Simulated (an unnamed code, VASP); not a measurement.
# Cross-check of SiGe between VASP and the unnamed code, part 3 of 3

Aim: how closely do two programs agree when they are given the same cell, functional and k mesh? The cell is taken from a series of runs on this material, whose earlier steps may have relaxed, scaled, displaced or heated it; both programs get it as it stands.

VASP 6.6.1 and the unnamed code.

So far: Set-up; VASP: zone-centre phonons, PBEsol.

**3. The unnamed code: zone-centre phonons, PBEsol**

Level of this step: the unnamed code beside VASP: Kohn-Sham DFT, plane waves, PBEsol (unnamed code).

The unnamed code runs on its default PAW (the set named soft_2) files.

The same cell, functional, mesh and smearing now go to the unnamed code, which takes its cutoff from its data sets.

input.yaml

```yaml
crystal:
  lattice:
    - [3.9003356307, 2.883e-07, 0.0]
    - [-1.9501680651, 3.3777895953, 0.0]
    - [0.0, 0.0, 6.4443342403]
  atoms:
    - { symbol: Si, position: [0.6666666667, 0.3333333333, 0.8745218492] }
    - { symbol: Si, position: [0.3333333333, 0.6666666667, 0.3745218492] }
    - { symbol: Ge, position: [0.6666666667, 0.3333333333, 0.5004771508] }
    - { symbol: Ge, position: [0.3333333333, 0.6666666667, 0.0004771508] }
kpoints:
  mp_grid: { grid: [12, 12, 6] }
hamiltonian:
  xc: pbesol
scf:
  occupations: { method: fermi_dirac, width: 0.45 }
  n_extra_bands: 10
output:
  eigenvalues: true
phonons:
  method: dfpt
  qmesh: [2, 2, 2]
  temperatures: { t_max: 1000, t_step: 50 }
  qpath:
    path:
      - [[0.0, 0.0, 0.0], [0.5, 0.0, 0.0], [0.33333333, 0.33333333, 0.0], [0.0, 0.0, 0.0], [0.0, 0.0, 0.5], [0.5, 0.0, 0.5], [0.33333333, 0.33333333, 0.5], [0.0, 0.0, 0.5]]
      - [[0.5, 0.0, 0.5], [0.5, 0.0, 0.0]]
      - [[0.33333333, 0.33333333, 0.5], [0.33333333, 0.33333333, 0.0]]
    npoints: 10
```

Run with:

```bash
$ dft run input.yaml --threads 4 --pin off --max-ram 8192MiB --backend cpu --events-out ev --progress --plain --runs-dir out
```

Numbers of over 12 decimals in the logs are rounded to 6 here.

The log of the run:

```text
Warning: phonons: the dynamical matrix that this run interpolates holds no multipole term above the dipole-dipole one, and a site of this crystal is no centre of inversion, so its interpolated transverse optical and acoustic branches and sound speeds can stay off near Gamma, and the density of states and the thermodynamics with them. What a run solves at a wave vector of phonons.qpoints, Gamma apart, where the deck admits one, is free of this, and under fd what a larger phonons.supercell samples
scf.n_extra_bands = 10 over 18 filled bands (N_el = 36.0): the run solves 28 bands
Engine: dft, aarch64-unknown-linux-gnu
Pseudopotentials: kind: paw
Pseudopotential: Si, paw, valence charge 4, recommended cutoff 420 eV (normal), Si.paw
Pseudopotential: Ge, paw, valence charge 14, recommended cutoff 420 eV (normal), Ge.paw
Functional definition: PBEsol
  exchange = pbesol_x
  correlation = pbesol_c
Crystal: 4 atoms, lattice volume = 84.901 Å³
Basis set: ecut = 420 eV, 1677 PW (Γ), exchange–correlation on 54×54×96 points (8 copies of the dense FFT grid, shifted against one another)
Bands: 28, of which v1, the nominal top of the filled ones, is band 18 counted from 1 (17 counted from 0)
Symmetry: 12 space group operations
k-points: 76 of 864 (time reversal used)
Non-local potential: Si, projectors of the file, l = 0: 2, l = 1: 2, l = 2: 2
Non-local potential: Ge, projectors of the file, l = 0: 2, l = 1: 2, l = 2: 3, l = 3: 1
PAW form: soft (Blöchl's): semilocal exchange-correlation on the pseudo side does not see the compensation charge
PAW frozen core: Si, regenerated for the run's functional, and the local potential with it (the file was generated under x = pbe(κ = 0.804, μ = 0.219515), c = pbe(β = 0.066725))
PAW frozen core: Ge, regenerated for the run's functional, and the local potential with it (the file was generated under x = pbe(κ = 0.804, μ = 0.219515), c = pbe(β = 0.066725))
PAW one-centre angular grid: Si, 110 points (default); XC on 64 Gauss nodes
PAW one-centre angular grid: Ge, 590 points (default); XC on 64 Gauss nodes
Initial density: superposition of atomic densities (neutral atoms: chi_scale 0, normalization atom), corrected by the library's trained network
Initial wavefunctions: pseudopotential atomic-orbital guess
Functional: x = pbesol(κ = 0.804, μ = 0.123457), c = pbesol(β = 0.046)
SCF iter   1: F=—  HF=-9750.034765 eV  |F-HF|=—  |Δ(HF+E_count)|=         —  Δρ=3.86e-3  dr2=1.65e-2  ethr=1.77e-3  ⟨swp⟩=6.2  Hψ=9868  notcnv=0
preconditioner: auto → LDOS  [metal: Δε(μ)=0.161 eV  Ē_g=10.483 eV  σ=0.450 eV  W_gap=0.09  n_scr=22 (ndim 8)  ℏωp=16.1 eV  f_vac=0.012  D(μ)=0.65/eV (n_scr^D=2)  β→1.0]
SCF iter   2: F=—  HF=-9750.029625 eV  |F-HF|=—  |Δ(HF+E_count)|=   5.14e-3  Δρ=9.06e-4  dr2=5.62e-4  ethr=4.58e-5  ⟨swp⟩=2.0  Hψ=3245  notcnv=0
preconditioner: auto → Kerker (q_TF=auto, 2.365 Å⁻¹)  [metal: Δε(μ)=0.159 eV  Ē_g=10.496 eV  σ=0.450 eV  W_gap=0.09  n_scr=22 (ndim 8)  ℏωp=16.1 eV  f_vac=0.008  D(μ)=0.64/eV (n_scr^D=2)  β→0.5]
SCF iter   3: F=—  HF=-9750.029518 eV  |F-HF|=—  |Δ(HF+E_count)|=   1.06e-4  Δρ=3.59e-4  dr2=8.11e-5  ethr=1.56e-6  ⟨swp⟩=2.4  Hψ=2742  notcnv=0
SCF iter   4: F=—  HF=-9750.029550 eV  |F-HF|=—  |Δ(HF+E_count)|=   3.17e-5  Δρ=5.61e-5  dr2=3.70e-6  ethr=2.25e-7  ⟨swp⟩=2.3  Hψ=2666  notcnv=0
SCF iter   5: F=—  HF=-9750.029557 eV  |F-HF|=—  |Δ(HF+E_count)|=   7.14e-6  Δρ=4.43e-5  dr2=1.20e-6  ethr=1.03e-8  ⟨swp⟩=2.0  Hψ=3480  notcnv=0
SCF iter   6: F=—  HF=-9750.029558 eV  |F-HF|=—  |Δ(HF+E_count)|=   1.31e-6  Δρ=2.48e-5  dr2=3.20e-7  ethr=3.33e-9  ⟨swp⟩=2.0  Hψ=3586  notcnv=0
SCF iter   7: F=—  HF=-9750.029558 eV  |F-HF|=—  |Δ(HF+E_count)|=   1.58e-7  Δρ=6.50e-6  dr2=3.11e-8  ethr=8.90e-10  ⟨swp⟩=2.0  Hψ=3479  notcnv=0
SCF iter   8: F=—  HF=-9750.029558 eV  |F-HF|=—  |Δ(HF+E_count)|=   2.88e-8  Δρ=1.23e-6  dr2=1.42e-9  ethr=8.64e-11  ⟨swp⟩=2.0  Hψ=3665  notcnv=0
SCF iter   9: F=—  HF=-9750.029558 eV  |F-HF|=—  |Δ(HF+E_count)|=  9.00e-10  Δρ=2.26e-7  dr2=6.04e-11  ethr=3.93e-12  ⟨swp⟩=2.0  Hψ=3528  notcnv=0
SCF iter  10: F=-9750.029558 eV  HF=-9750.029558 eV  |F-HF|=5.46e-12  |Δ(HF+E_count)|=  3.64e-12  Δρ=5.18e-8  dr2=4.16e-12  ethr=1.00e-12  ⟨swp⟩=5.1  Hψ=7982  notcnv=0
SCF 1 converged in 10 iterations: F = -9750.029558 eV  dr2 = 4.16e-12
  greatest PAW one-centre occupation: 0.998 electrons in one spin orbital (limit 2), on the Ge atom at site 3 (counted from 0), in its partial waves of l = 2
Initial density: read from a saved state, or passed on in memory by an earlier SCF of this step, an earlier step, the calling program or the single point that the run made first
iter 1 solved again at ethr=7.29e-7 eV; its pass at ethr=3.10e-3 eV (dr2=2.63e-4 eV) is discarded
SCF iter   1: F=—  HF=-9750.029557 eV  |F-HF|=—  |Δ(HF+E_count)|=         —  Δρ=1.70e-6  dr2=1.41e-9  ethr=7.29e-7  ⟨swp⟩=2.4  Hψ=14525  notcnv=0
[...]
k-points: 450
Initial density: handed on by an earlier stage of this run
Initial wavefunctions: pseudopotential atomic-orbital guess (no wavefunctions were taken with the density)
Eigensolver: Dense (450 Hₖ)
SCF iter   1: F=—  HF=-9749.857614 eV  |F-HF|=—  |Δ(HF+E_count)|=         —  Δρ=9.86e-5  dr2=3.39e-6  ethr=1.00e-1
[...]
NSCF: frozen V_eff on 484 k-points
DFPT response loops at q = (0, -0.5, -0.5) (fractional): mixed as the last ones told, above
SCF converged after 10 iterations
Free energy (F): -9750.029558 eV
Harris-Foulkes:  -9750.029558 eV  (|F-HF|=5.46e-12)
Internal energy: -9749.501564 eV  (E = F + TS)
E sigma→0 (E₀):  -9749.765561 eV
Entropy (-TS):   -0.527994 eV (-131.999 meV/atom)
Fermi energy:    7.521691 eV
--- Per-component energies (eV) ---
  E_band       = -306.307670
  E_kinetic    = 303.683116
  E_local      = -5299.457788  (includes V_loc(G=0)·N_el)
  E_nonlocal   = 893.062023
  E_hartree    = 2326.236537
  E_xc         = -259.335163
  E_vxc        = -223.199320  (∫ρ·V_xc dr)
  E_paw        = -4956.651735  (= ΣΔE_a)
  E_vpaw       = -632.869365  (= ΣTr[D̂ρ^β])
  E_aug_tail   = 0.000624  (compensation charges beyond the density's cutoff)
  E_ewald      = -2758.938171
  E_core_change = 1.898994  (= ΣΔE_core)
  E_smearing   = -0.527994  (= −TS)
  E_closure    = -0.000000  (closes the sum)
  Σ components = -9750.029558   (vs F -9750.029558, Δ=0.00e0)
--- Band table (eV; the first three rows and the last of 76) ---
  k-point 0: bands = [... 14 lower, 6.0373, 7.3061, 7.6164, 7.6164, 8.0312, 9.0969, 9.6637, 9.6637, ... 6 higher]
  k-point 1: bands = [... 14 lower, 6.1098, 6.2142, 7.4412, 7.4412, 8.1226, 9.8296, 9.8296, 9.8515, ... 6 higher]
  k-point 2: bands = [... 14 lower, 6.3214, 6.3214, 7.0576, 7.0576, 8.3932, 9.3836, 10.2182, 10.2182, ... 6 higher]
  k-point 75: bands = [... 14 lower, 3.0850, 3.0850, 5.5178, 5.5178, 8.9650, 8.9650, 11.3345, 11.3345, ... 6 higher]
--- Phonons (Γ-DFPT): 4 representative perturbations + reference (Σ response iterations 12) ---
  ASR residual: 3.532e-5 → 0.000e0 eV/Å²; symmetrization residual: 7.075e-6 eV/Å²
  ASR residual per site (eV/Å²): 2.98e-5 2.98e-5 3.53e-5 3.53e-5
  Γ frequencies (cm⁻¹): 0.00 0.00 0.00 67.20 67.20 210.89 357.40 371.00 371.00 376.75 381.91 381.91
  Unit cell's response to a homogeneous field: 3 representative field directions (Σ response iterations 15)
  ε∞ (high-frequency dielectric tensor):
       14.133966     0.000000     0.000000
        0.000000    14.133966     0.000000
        0.000000    -0.000000    15.315561
  ε⁰ (static dielectric tensor): not given — the deck does not say what the cell's rigid motions are, and on a molecule in a box or a wire the rigid rotations would enter the sum over the modes at Γ. For a crystal or a slab, whose only rigid motions are the translations, set phonons.rigid_motions: translations.
  Born effective charges Z* (e; rows j = field, columns β = displacement):
    site 0:
         0.14176    0.00000    0.00000
         0.00000    0.14176    0.00000
         0.00000   -0.00000    0.16056
    site 1:
         0.14176    0.00000   -0.00000
         0.00000    0.14176   -0.00000
        -0.00000    0.00000    0.16056
    site 2:
        -0.14176   -0.00000   -0.00000
        -0.00000   -0.14176   -0.00000
        -0.00000    0.00000   -0.16056
    site 3:
        -0.14176   -0.00000   -0.00000
        -0.00000   -0.14176    0.00000
         0.00000   -0.00000   -0.16056
  Z* charge neutrality: 1.025e-3 e pre-enforcement
  solved inside a basis spanned on the 12×12×6 k-mesh, on 18×18×10 k-points transformed towards the longest dipole: ε∞ is read to err by 6.4e-2, Z* by 1.6e-2 e; Z* is corrected for what the basis lacks
  optical modes at Γ without the LO–TO term, one row a degenerate level:
      ω (cm⁻¹)  modes    IR ((D/Å)²/amu)
         67.20      2             0.0000
        210.89      1             0.0000
        357.40      1             0.0000
        371.00      2             0.0000
        376.75      1             0.0587
        381.91      2             0.0916
  optical modes at Γ + LO–TO along q̂ = [1.0000, 0.0000, 0.0000]:
      ω (cm⁻¹)  modes    IR ((D/Å)²/amu)
         67.20      2             0.0000
        210.89      1             0.0000
        357.40      1             0.0000
[...]
optical modes at Γ + LO–TO along q̂ = [0.0000, 1.0000, 0.0000]:
      ω (cm⁻¹)  modes    IR ((D/Å)²/amu)
[...]
381.91      1             0.0458
        382.02      1             0.0458
  optical modes at Γ + LO–TO along q̂ = [0.0000, 0.0000, 1.0000]:
      ω (cm⁻¹)  modes    IR ((D/Å)²/amu)
         67.20      2             0.0000
        210.89      1             0.0000
        357.40      1             0.0000
        371.00      2             0.0000
        376.88      1             0.0587
        381.91      2             0.0916
--- Phonons (arbitrary-q DFPT): 4 irreducible q on the 2×2×2 mesh ---
  q = [0.0000, 0.0000, 0.0000] (star 1, of the zone-centre solve; hermiticity 6.02e-7, symmetrization 3.01e-7): -0.00 0.00 0.00 67.20 67.20 210.89 357.40 371.00 371.00 376.75 381.91 381.91
  q = [0.0000, 0.0000, -0.5000] (star 1, 4 solved perturbations in 684 linear systems a pass and spin channel, the states on 242 of 864 k-point pairs; hermiticity 1.87e-5, symmetrization 9.35e-6): 58.43 58.43 58.43 58.43 147.22 147.22 365.97 365.97 376.01 376.01 376.01 376.01
  q = [0.0000, -0.5000, 0.0000] (star 3, 6 solved perturbations on 242 of 864 k-point pairs; hermiticity 3.66e-5, symmetrization 6.16e-7): 67.35 87.27 109.14 125.40 187.54 208.74 344.84 346.82 363.46 369.33 377.41 382.54
  q = [0.0000, -0.5000, -0.5000] (star 3, 6 solved perturbations on 242 of 864 k-point pairs; hermiticity 3.55e-5, symmetrization 5.68e-7): 83.94 83.94 87.77 87.77 215.34 215.34 358.82 358.82 367.68 367.68 370.27 370.27
  sum rule: each row above includes the acoustic sum rule's correction from the zone centre's row sums; it moved no ω² by more than (0.54 cm⁻¹)²
  mesh force constants: q→R imaginary residual 8.79e-18; ASR residual 3.532e-5 → 0.000e0 eV/Å²; symmetrization residual 1.243e-14 eV/Å²
  interpolated dispersion: 94 rows × 12 modes
  density of states and harmonic sums: on the 18×18×10 q-mesh, interpolated from the force constants of a 2×2×2 supercell (with the dipole–dipole term)
  largest difference from the sums on the solved wave vectors: F 6.54e-2 eV, S 9.76e-5 and C_V 3.22e-5 eV/K
  zero-point energy: 0.181396 eV/cell   skipped modes (ω ≤ 0): 3   left out of the sums: 7.72e-5 of the cell's modes: C_V's classical limit lies that fraction below 3 k_B per atom; for a crystal, a wire or a layer, F and S can be off by more, and a phonons.interpolated_qmesh denser along its periods is the remedy for the sampling
```

Elapsed: 5.7 min, on 4 threads of Arm Neoverse V2, shared host; peak memory 2.9 GiB.

**4. Differences**

Known differences besides the potentials themselves: VASP's run holds the zone centre alone; the cutoff is 420 eV in the unnamed code and 500 eV in VASP; the unnamed code makes its cores anew for this functional, VASP keeps those of its PBE data sets. Total energies have different zeros and are not compared.

The two programs side by side:

```tsv
quantity	unnamed code	VASP	difference
optical mode 1 to 2 (cm⁻¹)	67.2	66.6	+0.86 %
optical mode 3 (cm⁻¹)	210.9	210.4	+0.24 %
optical mode 4 (cm⁻¹)	357.4	358.2	-0.21 %
optical mode 5 to 6 (cm⁻¹)	371.0	370.7	+0.07 %
optical mode 7 (cm⁻¹)	376.8	376.2	+0.15 %
optical mode 8 to 9 (cm⁻¹)	381.9	382.1	-0.06 %
```

Not compared: the dielectric constant (VASP's run gives none, or none that is converged on this mesh at a gap this small). Our record labels this cell a metal in the unnamed code alone; each run is judged by its own test, so with a small gap or wide smearing the label says little about the levels. Modes are paired by rising frequency, not by their patterns, so a pair may set unlike modes beside each other; they are those without the splitting of longitudinal modes.

**5. Outcome**

| Property | Result |
| --- | --- |
| r.m.s. difference of the optical zone-centre modes, each program's sorted by frequency (zone-centre phonons, PBEsol) | 0.48 cm⁻¹ |
| difference in optical mode 1 to 2 (zone-centre phonons, PBEsol) | +0.9 % |

The r.m.s. difference of the optical zone-centre modes, each program's sorted by frequency is 0.48 cm⁻¹ (zone-centre phonons, PBEsol). Among the rows given in per cent, the largest difference of the zone-centre phonons, PBEsol pair is in optical mode 1 to 2, +0.9 %. How closely two codes agree says nothing of how well the functional describes the real material.

[Lines on the potential files, build, host, timing and source positions are cut from VASP's logs without a mark.]

[Logs are printed without paths, hosts, clocks, repeated set-up lines and the standing remarks that a program may print on its own settings, such as how far it seeks lower states.]

[Hosts, paths, dates, database ids (printed as entryN), source tags and the programs' standing remarks are cut or masked in the printed files.]

[VASP runs that did not converge can be left out without a line of their own.]
